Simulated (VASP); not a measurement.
# LiRh (P-6m2) in VASP: notebook

LiRh is run at these levels: PBEsol; tasks: single point.

Program: VASP 6.6.1. These are calculated values, not measurements. Logs are shortened: lines on timing, memory, paths and dates and some standing lists are left out, and cuts for length are marked.

### Step 1. The cell of the first run

It takes space group P-6m2 (No. 187, hexagonal). The conventional cell has a = 2.652 Å, b = 2.652 Å, c = 4.327 Å, α = 90.00°, β = 90.00°, γ = 120.00°. Li (site symmetry -6m2) has 6 Rh at 2.65 Å and 6 Li at 2.65 Å within 3.5 Å. Rh (site symmetry -6m2) has 6 Li at 2.65 Å and 6 Rh at 2.65 Å within 3.5 Å.

### Step 2. Single point, PBEsol

Contents of INCAR:

```
PREC = Accurate
ENCUT = 520
EDIFF = 1E-6
ISMEAR = 1
SIGMA = 0.15
LREAL = F
LASPH = T
NELM = 100
ALGO = Normal
ISIF = 2
LWAVE = F
LCHARG = T
GGA = PS
LELF = T
LVHAR = T
NBANDS = 16
```

Contents of KPOINTS:

```
regular mesh
0
Gamma
  12 12 7
```

Contents of POSCAR:

```
LiRh
1.0
    2.6523000000      0.0000000000      0.0000000000
   -1.3261500000      2.2969600000      0.0000000000
    0.0000000000      0.0000000000      4.3266040000
Li Rh
1 1
Direct
    0.0000000000      0.0000000000      0.5000000000
    0.6666666667      0.3333333333      0.0000000000
```

Potentials or basis: VASP PAW PBE potentials, release 64 (Li_sv, Rh_pv).

Command:

```sh
> cat potpaw_PBE.64/Li_sv/POTCAR potpaw_PBE.64/Rh_pv/POTCAR > POTCAR
> mpirun -np 1 vasp_std > vasp.out
```

OUTCAR:

```text
PREC = Accurate
   ENCUT = 520
   EDIFF = 1E-6
   ISMEAR = 1
   LREAL = F
   LASPH = T
   NELM = 100
   ISIF = 2
   GGA = PS

 ion  position               nearest neighbor table
   1  0.000  0.000  0.500-   2 2.65   2 2.65   2 2.65   2 2.65   2 2.65   2 2.65
   2  0.667  0.333  0.000-   1 2.65   1 2.65   1 2.65   1 2.65   1 2.65   1 2.65

  LATTYP: Found a hexagonal cell.
 ALAT       =     2.6523000000
 C/A-ratio  =     1.6312649399

  Lattice vectors:

 A1 = (   2.6523000000,   0.0000000000,   0.0000000000)
 A2 = (  -1.3261500000,   2.2969600000,   0.0000000000)
 A3 = (   0.0000000000,   0.0000000000,   4.3266040000)

Analysis of symmetry for initial positions (statically):
=====================================================================
 Subroutine PRICEL returns:
 Original cell was already a primitive cell.

 Routine SETGRP: Setting up the symmetry group for a
 hexagonal supercell.

 Subroutine GETGRP returns: Found 12 space group operations
 (whereof 12 operations were pure point group operations)
 out of a pool of 24 trial point group operations.

The static configuration has the point symmetry D_3h.

Analysis of symmetry for dynamics (positions and initial velocities):
=====================================================================
 Subroutine PRICEL returns:
 Original cell was already a primitive cell.

 Routine SETGRP: Setting up the symmetry group for a
 hexagonal supercell.

 Subroutine GETGRP returns: Found 12 space group operations
 (whereof 12 operations were pure point group operations)
 out of a pool of 24 trial point group operations.

The dynamic configuration has the point symmetry D_3h.

 Subroutine INISYM returns: Found 12 space group operations
 (whereof 12 operations are pure point group operations),
 and found     1 'primitive' translations

----------------------------------------------------------------------------------------

                                     Primitive cell

  volume of cell :      26.3587

  direct lattice vectors                    reciprocal lattice vectors
     2.652300000  0.000000000  0.000000000     0.377031256  0.217679019  0.000000000
    -1.326150000  2.296960000  0.000000000     0.000000000  0.435358038  0.000000000
     0.000000000  0.000000000  4.326604000     0.000000000  0.000000000  0.231128155

  length of vectors
     2.652300000  2.652300711  4.326604000     0.435358155  0.435358038  0.231128155

  position of ions in fractional coordinates (direct lattice)
     0.000000000  0.000000000  0.500000000
     0.666666667  0.333333333  0.000000000

  ion indices of the primitive-cell ions
   primitive index   ion index
                 1           1
                 2           2

----------------------------------------------------------------------------------------

 KPOINTS: regular mesh

Automatic generation of k-mesh.
 Grid dimensions read from file:
 generate k-points for:   12   12    7

 Generating k-lattice:

  Cartesian coordinates                     Fractional coordinates (reciprocal lattice)
     0.031419271  0.018139918  0.000000000     0.083333333  0.000000000  0.000000000
     0.000000000  0.036279837  0.000000000     0.000000000  0.083333333  0.000000000
     0.000000000  0.000000000  0.033018308     0.000000000  0.000000000  0.142857143

  Length of vectors
     0.036279846  0.036279837  0.033018308

  Shift w.r.t. Gamma in fractional coordinates (k-lattice)
     0.000000000  0.000000000  0.000000000

 Subroutine IBZKPT returns following result:
 ===========================================

 Found     76 irreducible k-points:

 Following reciprocal coordinates:
            Coordinates               Weight
  0.000000  0.000000  0.000000      1.000000
  0.083333  0.000000  0.000000      6.000000
  0.166667  0.000000  0.000000      6.000000
  0.250000  0.000000  0.000000      6.000000
  0.333333  0.000000  0.000000      6.000000
  0.416667  0.000000  0.000000      6.000000
[... 16 lines left out ...]
  0.250000  0.000000  0.142857     12.000000
  0.333333  0.000000  0.142857     12.000000
 [... further k-points ...]
   k-points           NKPTS =     76   k-points in BZ     NKDIM =     76   number of bands    NBANDS=     16
   number of dos      NEDOS =    301   number of ions     NIONS =      2
   total plane-waves  NPLWV =  12800
   dimension x,y,z NGX =    20 NGY =   20 NGZ =   32
   dimension x,y,z NGXF=    40 NGYF=   40 NGZF=   64
   ions per type =               1   1
   NGX,Y,Z   is equivalent  to a cutoff of  12.54, 12.54, 12.30 a.u.
   NGXF,Y,Z  is equivalent  to a cutoff of  25.07, 25.07, 24.59 a.u.
 SYSTEM =  unknown system
   PREC   = accura    normal or accurate (medium, high low for compatibility)
   ISTART =      0    job   : 0-new  1-cont  2-samecut
   ICHARG =      2    charge: 1-file 2-atom 10-const
   ISPIN  =      1    spin polarized calculation?
   LNONCOLLINEAR =      F non collinear calculations
   LSORBIT =      F    spin-orbit coupling
   LASPH  =      T    aspherical Exc in radial PAW
   ENCUT  =  520.0 eV  38.22 Ry    6.18 a.u.   4.93  4.93  8.04*2*pi/ulx,y,z
   NELM   =    100;   NELMIN=  2; NELMDL= -5     # of ELM steps
   EDIFF  = 0.1E-05   stopping-criterion for ELM
   LREAL  =      F    real-space projection
   EDIFFG = 0.1E-04   stopping-criterion for IOM
   NSW    =      0    number of steps for IOM
   IBRION =     -1    ionic relax: 0-MD 1-quasi-New 2-CG
   NFREE  =      0    steps in history (QN), initial steepest desc. (CG)
   ISIF   =      2    stress and relaxation
   ISYM   =      2    0-nonsym 1-usesym 2-fastsym
   POTIM  = 0.5000    time-step for ionic-motion
   TEBEG  =    0.0;   TEEND  =   0.0 temperature during run
   PSTRESS=    0.0 pullay stress
   NELECT =      18.0000    total number of electrons
   NUPDOWN=      -1.0000    fix difference up-down
   EMIN   =  10.00;   EMAX   =-10.00  energy-range for DOS
   EFERMI =   0.00;   METHOD = LEGACY
   ISMEAR =     1;   SIGMA  =   0.15  broadening in eV -4-tet -1-fermi 0-gaus
   EFERMI_NEDOS =   21; number of points for ismear=-14 and -15
   IALGO  =     38    algorithm
   IMIX   =      4    mixing-type and parameters
     AMIX     =   0.40;   BMIX     =  1.00
     AMIX_MAG =   1.60;   BMIX_MAG =  1.00
  volume/ion in A,a.u.               =      13.18        88.94
  Fermi-wavevector in a.u.,A,eV,Ry     =   1.441644  2.724311 28.277484  2.078336
  Thomas-Fermi vector in A             =   2.560253
   LORBIT       =      0    0 simple, 1 ext, 2 COOP (PROOUT), +10 PAW based schemes
   GGA     = PS    functional components
   LHFCALC =     F    Hartree Fock is set to
   AEXX    =    0.0000 exact exchange contribution
   IVDW    =     0    specifies the selected vdW correction
   LEPSILON=     F    determine dielectric tensor
   LRPA    =     F    only Hartree local field effects (RPA)
 non-spin polarized calculation
 Methfessel and Paxton  Order N= 1 SIGMA  =   0.15
  energy-cutoff  :      520.00
  volume of cell :       26.36
 maximum number of plane-waves:       744
 NGX is ok and might be reduce to    20
   NGX =  9   NGY =  9   NGZ = 17

 number of electron      18.0000011 magnetization

 Free energy of the ion-electron system (eV)
  ---------------------------------------------------
  ext. energy  EPLUGINS =         0.00000000
  ---------------------------------------------------
  free energy    TOTEN  =       -10.38336513 eV

  energy without entropy =      -10.38586383  energy(sigma->0) =      -10.38419803

 E-fermi :   6.5786     XC(G=0): -11.4092

 val. band max:        6.4483084611   @ k =   0.2500   0.0000   0.0000
 cond. band min:       6.5816624715   @ k =   0.1667   0.0000   0.4286
 fundamental gap:      0.1333540105
 Fermi energy:         6.5785763299

 k-point     1 :       0.0000    0.0000    0.0000
  band No.  band energies     occupation
      1     -39.1785      2.00000
      2     -39.1785      2.00000
      3     -39.0737      2.00000
      4     -37.9988      2.00000
      5       0.5188      2.00000
      6       2.9436      2.00000
[... 8 lines left out ...]
     15      24.9006      0.00000
     16      27.6620      0.00000

 k-point     2 :       0.0833    0.0000    0.0000
  band No.  band energies     occupation
      1     -39.2233      2.00000
      2     -39.1890      2.00000
      3     -39.0675      2.00000
      4     -37.9944      2.00000
      5       0.7712      2.00000
      6       3.0411      2.00000
[... 8 lines left out ...]
     15      24.6328      0.00000
     16      27.7683      0.00000

 k-point     3 :       0.1667    0.0000    0.0000
  band No.  band energies     occupation
      1     -39.3445      2.00000
      2     -39.2176      2.00000
      3     -39.0504      2.00000
      4     -37.9822      2.00000
      5       1.4323      2.00000
      6       3.2728      2.00000
[... 8 lines left out ...]
     15      25.3045      0.00000
     16      26.0940      0.00000

 k-point     4 :       0.2500    0.0000    0.0000
  band No.  band energies     occupation
      1     -39.5076      2.00000
      2     -39.2566      2.00000
      3     -39.0271      2.00000
      4     -37.9657      2.00000
      5       2.0321      2.00000
      6       3.4218      2.00000
[... 8 lines left out ...]
     15      23.7342      0.00000
     16      25.4847      0.00000
[... 324 lines left out ...]
 k-point    22 :       0.1667    0.0000    0.1429
  band No.  band energies     occupation
      1     -39.3443      2.00000
      2     -39.2176      2.00000
      3     -39.0534      2.00000
      4     -37.9793      2.00000
      5       1.4939      2.00000
      6       3.3416      2.00000
[... 8 lines left out ...]
     15      24.9469      0.00000
     16      25.8739      0.00000

 k-point    23 :       0.2500    0.0000    0.1429
  band No.  band energies     occupation
      1     -39.5073      2.00000
      2     -39.2566      2.00000
      3     -39.0292      2.00000
      4     -37.9639      2.00000
      5       2.0738      2.00000
      6       3.4598      2.00000
[... 8 lines left out ...]
     15      23.3874      0.00000
     16      25.2995      0.00000

 k-point    24 :       0.3333    0.0000    0.1429
  band No.  band energies     occupation
      1     -39.6676      2.00000
      2     -39.2953      2.00000
      3     -39.0050      2.00000
      4     -37.9486      2.00000
      5       1.9721      2.00000
      6       3.3712      2.00000
[... 8 lines left out ...]
     15      21.2530      0.00000
     16      24.0680      0.00000

 [... further k-points ...]
[... 5 lines left out ...]
  --------------------------------------------------------------------------------------
  -------------------------------------------------------------------------------------
  Total       -0.7266473     -0.7266478     -0.1198959      0.0000000      0.0000000     -0.0000000
  in kB      -44.1683359    -44.1683675     -7.2877196      0.0000000      0.0000000     -0.0000000
  external PRESSURE =     -31.8748076 kB  Pullay stress =       0.0000000 kB

 VOLUME and BASIS-vectors are now :
 -----------------------------------------------------------------------------
  energy-cutoff  :      520.00
  volume of cell :       26.36
      direct lattice vectors                 reciprocal lattice vectors
     2.652300000  0.000000000  0.000000000     0.377031256  0.217679019  0.000000000
    -1.326150000  2.296960000  0.000000000     0.000000000  0.435358038  0.000000000
     0.000000000  0.000000000  4.326604000     0.000000000  0.000000000  0.231128155

 POSITION                                       TOTAL-FORCE (eV/Angst)
 -----------------------------------------------------------------------------------
      0.00000      0.00000      2.16330         0.000000      0.000000      0.000000
      1.32615      0.76565      0.00000        -0.000000     -0.000000      0.000000
 -----------------------------------------------------------------------------------
    total drift:                               -0.000000      0.000000      0.000000

  FREE ENERGIE OF THE ION-ELECTRON SYSTEM (eV)
  ---------------------------------------------------
  free  energy   TOTEN  =       -10.3833651255 eV

  energy  without entropy=      -10.3858638323  energy(sigma->0) =      -10.38419803
```

Wall time 12 s (1 thread of Intel Xeon 6975P-C (Granite Rapids), shared host); peak memory 0.14 GiB.

Results:

- Free energy: -10.3834 eV
- Band gap on the k mesh: zero (bands 9 and 10 overlap by 1.61 eV)

Caveat: the cutoff is under 1.25 times the usual one of these potentials, so pressure, stress and relaxed cells hold a basis-set (Pulay) error; the PAW data sets were made with another functional, which shifts forces and pressure a little.

### Step 3. Single point, PBEsol

Contents of INCAR:

```
SYSTEM = LiRh
PREC = Accurate
ENCUT = 520
EDIFF = 1E-7
ISMEAR = 1
SIGMA = 0.15
LREAL = .False.
LASPH = .True.
NELM = 80
ALGO = Normal
ISIF = 2
LWAVE = .False.
LCHARG = .False.
GGA = PS
NBANDS = 16
```

Contents of KPOINTS:

```
regular mesh
0
Gamma
  12 12 7
  0 0 0
```

POSCAR is that of step 2.

Potentials or basis: VASP PAW PBE potentials, release 64 (Li_sv, Rh_pv).

Command:

```sh
> cat potpaw_PBE.64/Li_sv/POTCAR potpaw_PBE.64/Rh_pv/POTCAR > POTCAR
> mpirun -np 1 vasp_std > vasp.out
```

Run time: 13 s. Hardware: 1 thread of Intel Xeon 6975P-C (Granite Rapids), shared host; peak memory 0.15 GiB.

The run converged. Its results:

```yaml
Free_energy: -10.3834 eV
Band_gap_on_the_k_mesh: zero (bands 9 and 10 overlap by 1.61 eV)
```

Levels at points of the mesh, in eV from the Fermi level:
```tsv
k point	band 6	band 7	band 8	band 9	band 10	band 11	band 12	band 13
(0.00, 0.00, 0.00)	-3.63	-2.22	-2.22	0.23	0.23	0.72	7.60	17.46
(0.50, 0.00, 0.00)	-3.61	-2.01	-0.47	1.41	1.45	4.85	8.03	10.16
```

Caveat: the cutoff is under 1.25 times the usual one of these potentials, so pressure, stress and relaxed cells hold a basis-set (Pulay) error; the PAW data sets were made with another functional, which shifts forces and pressure a little.
